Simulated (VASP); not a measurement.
# GW on NiO

Wanted: how far GW moves the Kohn-Sham levels of NiO. The cell is of the rock-salt type, one of the forms listed for this formula. The start is a cell from a database of measured crystal structures.

Program: VASP 6.6.1. Level of theory: LDA, DFT+U (Ni d 4 eV), spin-polarised from a ferromagnetic start (one magnetic atom a cell); plane waves and PAW (Ni_GW, O_GW), in the first sound run; inputs show where later runs differ. Results are calculated unless marked as measured.

**1. Starting point**

The structure is cubic, space group Fm-3m (No. 225). Conventional cell: a = 4.172 Å, b = 4.172 Å, c = 4.172 Å, α = 90.00°, β = 90.00°, γ = 90.00°. Nearest to Ni lie 6 O at 2.09 Å. Nearest to O lie 6 Ni at 2.09 Å. Farther neighbours and most contacts between anions are not listed.

Structure file:

```xyz
2
Lattice="0.0000 2.0859 2.0859 2.0859 0.0000 2.0859 2.0859 2.0859 0.0000" Properties=species:S:1:pos:R:3 pbc="T T T"
Ni    0.0000    0.0000    0.0000
O     2.0859    2.0859    2.0859
```

**2. Ground state**

The orbitals come from a self-consistent LDA+U run with a tight EDIFF and a narrow smearing. KPOINTS_OPT adds the bands along a path, which shows whether the mesh holds the band edges.

Contents of INCAR:

```
SYSTEM = NiO
PREC = Accurate
ENCUT = 440
EDIFF = 1E-08
NELM = 100
ISMEAR = 0
SIGMA = 0.01
LREAL = .FALSE.
ALGO = Normal
GGA = CA
NBANDS = 16
ISPIN = 2
MAGMOM = 1 0
LDAU = .TRUE.
LDAUTYPE = 2
LDAUL = 2 -1
LDAUU = 4 0
LDAUJ = 0 0
LDAUPRINT = 1
LASPH = .TRUE.
LMAXMIX = 4
LORBIT = 11
LWAVE = .TRUE.
LCHARG = .FALSE.
KPAR = 4
```

Contents of POSCAR:

```
NiO
1.0
    0.0000000000      2.0859016414      2.0859016414
    2.0859016414      0.0000000000      2.0859016414
    2.0859016414      2.0859016414      0.0000000000
Ni O
1 1
Direct
    0.0000000000      0.0000000000      0.0000000000
    0.5000000000      0.5000000000      0.5000000000
```

Contents of KPOINTS:

```
Automatic mesh
0
Gamma
8 8 8
0 0 0
```

Contents of KPOINTS_OPT:

```
Line mode
12
Line-mode
Reciprocal
  0.00000000   0.00000000   0.00000000 GAMMA
  0.50000000   0.00000000   0.50000000 X

  0.50000000   0.00000000   0.50000000 X
  0.50000000   0.25000000   0.75000000 W

  0.50000000   0.25000000   0.75000000 W
  0.37500000   0.37500000   0.75000000 K

  0.37500000   0.37500000   0.75000000 K
  0.00000000   0.00000000   0.00000000 GAMMA

  0.00000000   0.00000000   0.00000000 GAMMA
  0.50000000   0.50000000   0.50000000 L

  0.50000000   0.50000000   0.50000000 L
  0.62500000   0.25000000   0.62500000 U

  0.62500000   0.25000000   0.62500000 U
  0.50000000   0.25000000   0.75000000 W

  0.50000000   0.25000000   0.75000000 W
  0.50000000   0.50000000   0.50000000 L

  0.50000000   0.50000000   0.50000000 L
  0.37500000   0.37500000   0.75000000 K

  0.62500000   0.25000000   0.62500000 U
  0.50000000   0.00000000   0.50000000 X
```

PAW data sets: Ni_GW and O_GW (LDA family, release 64).

On the command line:

```console
$ mpirun -np 4 vasp_std
```

Log:

```text
[banner, memory and clock lines left out]
running    4 mpi-ranks, on    1 nodes
 distrk:  each k-point on    1 cores,    4 groups
 distr:  one band on    1 cores,    1 groups

 POSCAR found type information on POSCAR NiO
 POSCAR found :  2 types and       2 ions
 LDA part: xc-table for (Slater(with rela. corr.)+CA(PZ))
 , standard interpolation
 POSCAR, INCAR and KPOINTS ok, starting setup
 FFT: planning ... GRIDC
 FFT: planning ... GRID_SOFT
 FFT: planning ... GRID
 WAVECAR not read
 entering main loop
       N       E                     dE             d eps       ncg     rms          rms(c)
DAV:   1     0.939988914541E+02    0.93999E+02   -0.80790E+03  2056   0.110E+03
DAV:   2    -0.783263482419E+01   -0.10183E+03   -0.90394E+02  1984   0.294E+02
DAV:   3    -0.125794324845E+02   -0.47468E+01   -0.46089E+01  2440   0.707E+01
DAV:   4    -0.126207180637E+02   -0.41286E-01   -0.41281E-01  2136   0.682E+00
DAV:   5    -0.126214092169E+02   -0.69115E-03   -0.69114E-03  2448   0.834E-01    0.171E+01
DAV:   6    -0.124156788894E+02    0.20573E+00   -0.16301E+01  2176   0.883E+01    0.323E+01
DAV:   7    -0.119553249601E+02    0.46035E+00   -0.26028E+00  2160   0.447E+01    0.115E+01
DAV:   8    -0.120709307040E+02   -0.11561E+00   -0.25863E-01  2160   0.499E+00    0.711E+00
DAV:   9    -0.121231321843E+02   -0.52201E-01   -0.86578E-02  2208   0.881E+00    0.127E+00
DAV:  10    -0.121336907349E+02   -0.10559E-01   -0.37030E-02  2200   0.352E+00    0.112E+00
DAV:  11    -0.121334846158E+02    0.20612E-03   -0.62990E-03  2312   0.173E+00    0.421E-01
DAV:  12    -0.121357607841E+02   -0.22762E-02   -0.22756E-03  2008   0.762E-01    0.182E-01
DAV:  13    -0.121360167162E+02   -0.25593E-03   -0.59870E-04  2536   0.504E-01    0.243E-02
DAV:  14    -0.121360276150E+02   -0.10899E-04   -0.70138E-05  2096   0.906E-02    0.143E-02
DAV:  15    -0.121360282712E+02   -0.65629E-06   -0.64062E-06  2176   0.468E-02    0.705E-03
DAV:  16    -0.121360287899E+02   -0.51865E-06   -0.60619E-07  2032   0.124E-02    0.365E-03
DAV:  17    -0.121360287615E+02    0.28358E-07   -0.16061E-07  2200   0.880E-03    0.372E-03
DAV:  18    -0.121360287793E+02   -0.17769E-07   -0.66437E-08  2528   0.570E-03    0.956E-04
DAV:  19    -0.121360287764E+02    0.29338E-08   -0.73815E-09  1608   0.132E-03
   1 F= -.12136029E+02 E0= -.12136029E+02  d E =-.228801-146  mag=     2.0000
 Start KPOINTS_OPT (optional k-point list driver)
k-point batch [1-29\120]
       N       E                     dE             ncg
DAV:   1     0.226952457581E+04   -0.15317E+05     2064
DAV:   2    -0.465895860544E+03   -0.27354E+04     2112
DAV:   3    -0.604058834430E+03   -0.13816E+03     2320
DAV:   4    -0.605119270315E+03   -0.10604E+01     2320
DAV:   5    -0.605134001524E+03   -0.14731E-01     2448
DAV:   6    -0.605134384671E+03   -0.38315E-03     2440
DAV:   7    -0.605134395036E+03   -0.10365E-04     2512
DAV:   8    -0.605134395423E+03   -0.38657E-06     2288
DAV:   9    -0.605134395433E+03   -0.10284E-07     2064
DAV:  10    -0.605134395434E+03   -0.93439E-09     1776
[...]
k-point batch [117-120\120]
       N       E                     dE             ncg
DAV:   1     0.172380681458E+05   -0.26705E+04      288
DAV:   2     0.168809219787E+05   -0.35715E+03      272
DAV:   3     0.168628855115E+05   -0.18036E+02      352
DAV:   4     0.168627545062E+05   -0.13101E+00      304
DAV:   5     0.168627527558E+05   -0.17503E-02      360
DAV:   6     0.168627527144E+05   -0.41465E-04      328
DAV:   7     0.168627527133E+05   -0.11092E-05      360
DAV:   8     0.168627527132E+05   -0.35216E-07      312
DAV:   9     0.168627527132E+05   -0.10186E-08      280
 writing wavefunctions
```

Wall time 8 s (4 MPI ranks of Intel Xeon 6975P-C (Granite Rapids), shared host); peak memory 0.51 GiB; 30 s of CPU time.

The logs omit lines about the potential files and the build; timing stands in the text.

From OUTCAR (step 2):

```text
ion  position               nearest neighbor table
   1  0.000  0.000  0.000-   2 2.09   2 2.09   2 2.09   2 2.09   2 2.09   2 2.09
   2  0.500  0.500  0.500-   1 2.09   1 2.09   1 2.09   1 2.09   1 2.09   1 2.09

  LATTYP: Found a face centered cubic cell.
 ALAT       =     4.1718032828

 Subroutine GETGRP returns: Found 48 space group operations
 (whereof 48 operations were pure point group operations)

The static configuration has the point symmetry O_h .

 Found     29 irreducible k-points:

   k-points           NKPTS =     29   k-points in BZ     NKDIM =     29   number of bands    NBANDS=     16

   dimension x,y,z NGX =    20 NGY =   20 NGZ =   20
   dimension x,y,z NGXF=    40 NGYF=   40 NGZF=   40

   ENCUT  =  440.0 eV  32.34 Ry    5.69 a.u.   5.05  5.05  5.05*2*pi/ulx,y,z

   NELECT =      16.0000    total number of electrons

 k-points in reciprocal lattice and weights: Automatic mesh
   0.00000000  0.00000000  0.00000000       0.002
   0.12500000  0.00000000  0.00000000       0.016
   0.25000000  0.00000000  0.00000000       0.016
   0.37500000  0.00000000  0.00000000       0.016
   0.50000000  0.00000000  0.00000000       0.008
   0.12500000  0.12500000  0.00000000       0.012
   0.25000000  0.12500000  0.00000000       0.047
   0.37500000  0.12500000  0.00000000       0.047
   0.50000000  0.12500000  0.00000000       0.047
[...]
-0.37500000  0.50000000  0.12500000       0.023
  -0.25000000  0.50000000  0.25000000       0.012

atom =   1  type =  1  l = 2

 onsite density matrix

spin component  1

  0.9940 -0.0000 -0.0000  0.0000  0.0000
 -0.0000  0.9940  0.0000 -0.0000  0.0000
 -0.0000  0.0000  1.0616 -0.0000 -0.0000
  0.0000 -0.0000 -0.0000  0.9940  0.0000
  0.0000  0.0000 -0.0000  0.0000  1.0616

spin component  2

  0.9996 -0.0000  0.0000  0.0000  0.0000
 -0.0000  0.9996 -0.0000 -0.0000 -0.0000
  0.0000 -0.0000  0.1821  0.0000 -0.0000
  0.0000 -0.0000  0.0000  0.9996  0.0000
  0.0000 -0.0000 -0.0000  0.0000  0.1821

 occupancies and eigenvectors

  o =  0.1821  v =  0.0000  0.0000  0.0000  0.0000  0.0000  0.0000  0.0000 -0.0026 -0.0000 -1.0000      0.0000  0.0000  0.0000  0.0000  0.0000  0.0000  0.0000  0.0000  0.0000  0.0000
  o =  0.1821  v =  0.0000  0.0000  0.0000  0.0000  0.0000  0.0000  0.0000  1.0000 -0.0000 -0.0026      0.0000  0.0000  0.0000  0.0000  0.0000  0.0000  0.0000  0.0000  0.0000  0.0000
  o =  0.9940  v =  0.0000 -0.3852  0.0000 -0.9228 -0.0000  0.0000  0.0000  0.0000  0.0000  0.0000      0.0000  0.0000  0.0000  0.0000  0.0000  0.0000  0.0000  0.0000  0.0000  0.0000
  o =  0.9940  v =  0.0000  0.9228 -0.0000 -0.3852  0.0000  0.0000  0.0000  0.0000  0.0000  0.0000      0.0000  0.0000  0.0000  0.0000  0.0000  0.0000  0.0000  0.0000  0.0000  0.0000
  o =  0.9940  v =  1.0000  0.0000  0.0000  0.0000  0.0000  0.0000  0.0000  0.0000  0.0000  0.0000      0.0000  0.0000  0.0000  0.0000  0.0000  0.0000  0.0000  0.0000  0.0000  0.0000
  o =  0.9996  v =  0.0000  0.0000  0.0000  0.0000  0.0000  1.0000  0.0000  0.0000  0.0000  0.0000      0.0000  0.0000  0.0000  0.0000  0.0000  0.0000  0.0000  0.0000  0.0000  0.0000
  o =  0.9996  v =  0.0000  0.0000  0.0000  0.0000  0.0000  0.0000 -0.7554  0.0000  0.6552 -0.0000      0.0000  0.0000  0.0000  0.0000  0.0000  0.0000  0.0000  0.0000  0.0000  0.0000
  o =  0.9996  v =  0.0000  0.0000  0.0000  0.0000  0.0000  0.0000  0.6552 -0.0000  0.7554  0.0000      0.0000  0.0000  0.0000  0.0000  0.0000  0.0000  0.0000  0.0000  0.0000  0.0000
  o =  1.0616  v =  0.0000  0.0000  1.0000 -0.0000  0.0033  0.0000  0.0000  0.0000  0.0000  0.0000      0.0000  0.0000  0.0000  0.0000  0.0000  0.0000  0.0000  0.0000  0.0000  0.0000
  o =  1.0616  v =  0.0000 -0.0000 -0.0033 -0.0000  1.0000  0.0000  0.0000  0.0000  0.0000  0.0000      0.0000  0.0000  0.0000  0.0000  0.0000  0.0000  0.0000  0.0000  0.0000  0.0000

 average (electrostatic) potential at core
       1 -43.9246       2 -71.8917

 E-fermi :   4.0619

 spin component 1
 k-point     1 :       0.0000    0.0000    0.0000
  band No.  band energies     occupation
    ...
      5      -0.3262      1.00000
      6      -0.3262      1.00000
      7       1.9252      1.00000
      8       1.9252      1.00000
      9       1.9252      1.00000
     10       6.3588      0.00000
     11      21.3165      0.00000
     12      21.3165      0.00000
     13      21.3165      0.00000
     14      22.4433      0.00000
    ...

 k-point     2 :       0.1250    0.0000    0.0000
  band No.  band energies     occupation
    ...
      5      -0.2797      1.00000
      6      -0.2797      1.00000
      7       1.3186      1.00000
      8       2.3265      1.00000
      9       2.3265      1.00000
     10       7.3638      0.00000
     11      18.6659      0.00000
     12      21.2048      0.00000
     13      21.2048      0.00000
     14      24.3185      0.00000
    ...

 k-point     3 :       0.2500    0.0000    0.0000
  band No.  band energies     occupation
    ...
      5      -0.0732      1.00000
      6      -0.0732      1.00000
      7       1.0148      1.00000
      8       3.0695      1.00000
      9       3.0695      1.00000
     10       9.0372      0.00000
     11      16.1887      0.00000
     12      20.1650      0.00000
     13      20.1650      0.00000
     14      24.4467      0.00000
    ...

 k-point     4 :       0.3750    0.0000    0.0000
  band No.  band energies     occupation
    ...
      5       0.1613      1.00000
      6       0.1613      1.00000
      7       1.1634      1.00000
      8       3.6617      1.00000
      9       3.6617      1.00000
     10      10.0730      0.00000
     11      14.8328      0.00000
     12      18.9415      0.00000
     13      18.9415      0.00000
     14      24.2564      0.00000
    ...

 k-point     5 :       0.5000    0.0000    0.0000
  band No.  band energies     occupation
    ...
      5       0.2616      1.00000
      6       0.2616      1.00000
      7       1.2750      1.00000
      8       3.8809      1.00000
      9       3.8809      1.00000
     10      10.2512      0.00000
     11      14.5658      0.00000
     12      18.4634      0.00000
     13      18.4634      0.00000
     14      24.2638      0.00000
    ...

 k-point     6 :       0.1250    0.1250    0.0000
  band No.  band energies     occupation
    ...
      5      -0.4130      1.00000
      6      -0.4130      1.00000
      7       1.8128      1.00000
      8       1.9874      1.00000
      9       1.9874      1.00000
     10       7.7303      0.00000
     11      18.7020      0.00000
     12      20.8720      0.00000
     13      20.8720      0.00000
     14      21.7323      0.00000
    ...

  Total       -2.5379697     -2.5379697     -2.5379697     -0.0000000     -0.0000000      0.0000000
  in kB     -224.0193573   -224.0193573   -224.0193573     -0.0000000     -0.0000000      0.0000000
  external PRESSURE =    -224.0193573 kB  Pullay stress =       0.0000000 kB

  energy-cutoff  :      440.00
  volume of cell :       18.15
      direct lattice vectors                 reciprocal lattice vectors
     0.000000000  2.085901641  2.085901641    -0.239704495  0.239704495  0.239704495
     2.085901641  0.000000000  2.085901641     0.239704495 -0.239704495  0.239704495
     2.085901641  2.085901641  0.000000000     0.239704495  0.239704495 -0.239704495

 POSITION                                       TOTAL-FORCE (eV/Angst)
 -----------------------------------------------------------------------------------
      0.00000      0.00000      0.00000         0.000000      0.000000      0.000000
      2.08590      2.08590      2.08590        -0.000000     -0.000000     -0.000000
 -----------------------------------------------------------------------------------
    total drift:                                0.000000     -0.000000      0.000000

  FREE ENERGIE OF THE ION-ELECTRON SYSTEM (eV)
  ---------------------------------------------------
  free  energy   TOTEN  =       -12.1360287764 eV

  energy  without entropy=      -12.1360287764  energy(sigma->0) =      -12.13602878

 total charge
# of ion       s       p       d       f       tot
--------------------------------------------------
    1        0.334   0.410   8.432   0.025   9.200
    2        1.520   3.394   0.000   0.000   4.914
--------------------------------------------------
tot          1.853   3.804   8.432   0.025  14.114

 magnetization (x)
# of ion       s       p       d       f       tot
--------------------------------------------------
    1        0.011   0.015   1.737   0.002   1.765
    2        0.027   0.246   0.000   0.000   0.273
--------------------------------------------------
tot          0.038   0.261   1.737   0.002   2.037

[... 6 further parts left out ...]
```

The cell holds one magnetic atom, so no antiferromagnetic order fits into it.

Numbers from this step:

- free energy (TOTEN): -12.14 eV
- Fermi energy: 4.062 eV
- pressure: -22.40 GPa
- moment of the cell, from the last line of the log: 2 μB
- least gap on mesh and path: 0.7113 eV
- least direct gap on mesh and path: 1.530 eV

Spin moment in the PAW sphere by atom:

| atom | spin moment in the PAW sphere (μB) |
| --- | --- |
| Ni1 | 1.76 |
| O2 | 0.27 |

Spin up; the highest empty bands on the path are converged less tightly, to about 0.1 eV. The electronic bands at the labelled points (eV, zero at the valence-band top; v1 is the highest filled band, c1 the lowest empty one):

```
          point     v4     v3     v2     v1    c1
              Γ  -4.21  -1.96  -1.96  -1.96  2.48
0.55 of the way  -4.28  -2.40  -2.06  -2.06  6.45
              X  -3.32  -3.32  -3.31  -3.31  6.77
0.55 of the way  -3.31  -3.12  -3.04  -2.27  7.91
              W  -3.31  -2.93  -2.93  -1.89  9.11
0.55 of the way  -3.38  -2.90  -2.82  -1.72  8.73
              K  -3.42  -2.87  -2.77  -1.55  8.43
0.55 of the way  -3.94  -2.63  -1.87  -0.37  5.83
              Γ  -4.21  -1.96  -1.96  -1.96  2.48
0.45 of the way  -4.00  -2.86  -0.94  -0.94  4.87
              L  -3.62  -2.61   0.00   0.00  6.37
0.55 of the way  -3.55  -2.71  -1.48  -0.59  8.24
              U  -3.42  -2.87  -2.77  -1.55  8.43
0.55 of the way  -3.37  -2.91  -2.84  -1.76  8.83
              W  -3.31  -2.93  -2.93  -1.89  9.11
0.55 of the way  -3.56  -2.71  -1.37  -0.60  8.18
              L  -3.62  -2.61   0.00   0.00  6.37
0.45 of the way  -3.57  -2.69  -1.12  -0.42  7.78
              K  -3.42  -2.87  -2.77  -1.55  8.43
      jump to U  -3.42  -2.87  -2.77  -1.55  8.43
0.45 of the way  -3.34  -3.17  -3.00  -2.53  7.35
              X  -3.32  -3.32  -3.31  -3.31  6.77
```

Of the projections kept (Ni, O), the largest for each band there; the rest of the weight can lie on other orbitals:

```
point       v4       v3       v2       v1       c1
    Γ  Ni 1.00   O 0.93   O 0.93   O 0.93  Ni 0.58
    X   O 0.85   O 0.85  Ni 1.00  Ni 1.00  Ni 0.94
    W  Ni 1.00  Ni 0.74  Ni 0.74  Ni 0.60  Ni 0.75
    K  Ni 1.00  Ni 0.87  Ni 0.69   O 0.55  Ni 0.87
    Γ  Ni 1.00   O 0.93   O 0.93   O 0.93  Ni 0.58
    L  Ni 1.00  Ni 0.85   O 0.58   O 0.58  Ni 0.75
```

The electronic bands as a text plot (rows in eV, shown from -7.8 to 8.5 only):

```
    8.1 |           +    + +                   +     +     +  +
    7.5 |          +        +               +         +   +    +
    6.8 |    ++++++          +             +           + +      +
    6.1 |                     +        ++++             +
    5.4 |                             +
    4.7 |   +
    4.1 |  +                   +     +
    3.4 | +                     +  ++
    2.7 |+                       ++
    2.0 |
    1.3 |
    0.7 |
    0.0 |                  ***          ****           ****
   -0.7 |                 *   *       **   ***       **   ***
   -1.4 |               **     **   **      * ***  ***     * *
   -2.1 |******     ****   *********         *   ** *       * *
   -2.7 |    **** **************    ****************************
   -3.4 |       ************            *************************
   -4.1 |*******************************    ***********    ******
   -4.8 |**********           ** ** **                          *
   -5.4 | *        ****   **** **  ***           **           **
   -6.1 |  **    **********  **       **    **********     ******
   -6.8 |    ****         ****         ********    ** ***** *
   -7.5 |                               *****        *******
         Γ       X    W  K        Γ      L     U  W     L   K|U X
```

[end of part 1 of 9]

[Lines on the potential files, build, host, timing and source positions are cut from VASP's logs without a mark.]

[Logs are printed without paths, hosts, clocks, repeated set-up lines and the standing remarks that a program may print on its own settings, such as how far it seeks lower states.]

[Hosts, paths, dates, database ids (printed as entryN), source tags and the programs' standing remarks are cut or masked in the printed files.]

[Pressures printed for these runs are not shown converged in the cutoff: they can be off by several GPa and have the wrong sign.]

[In band tables of VASP the shares of atoms and orbitals are scaled to a sum of 1 inside the atoms' spheres.]
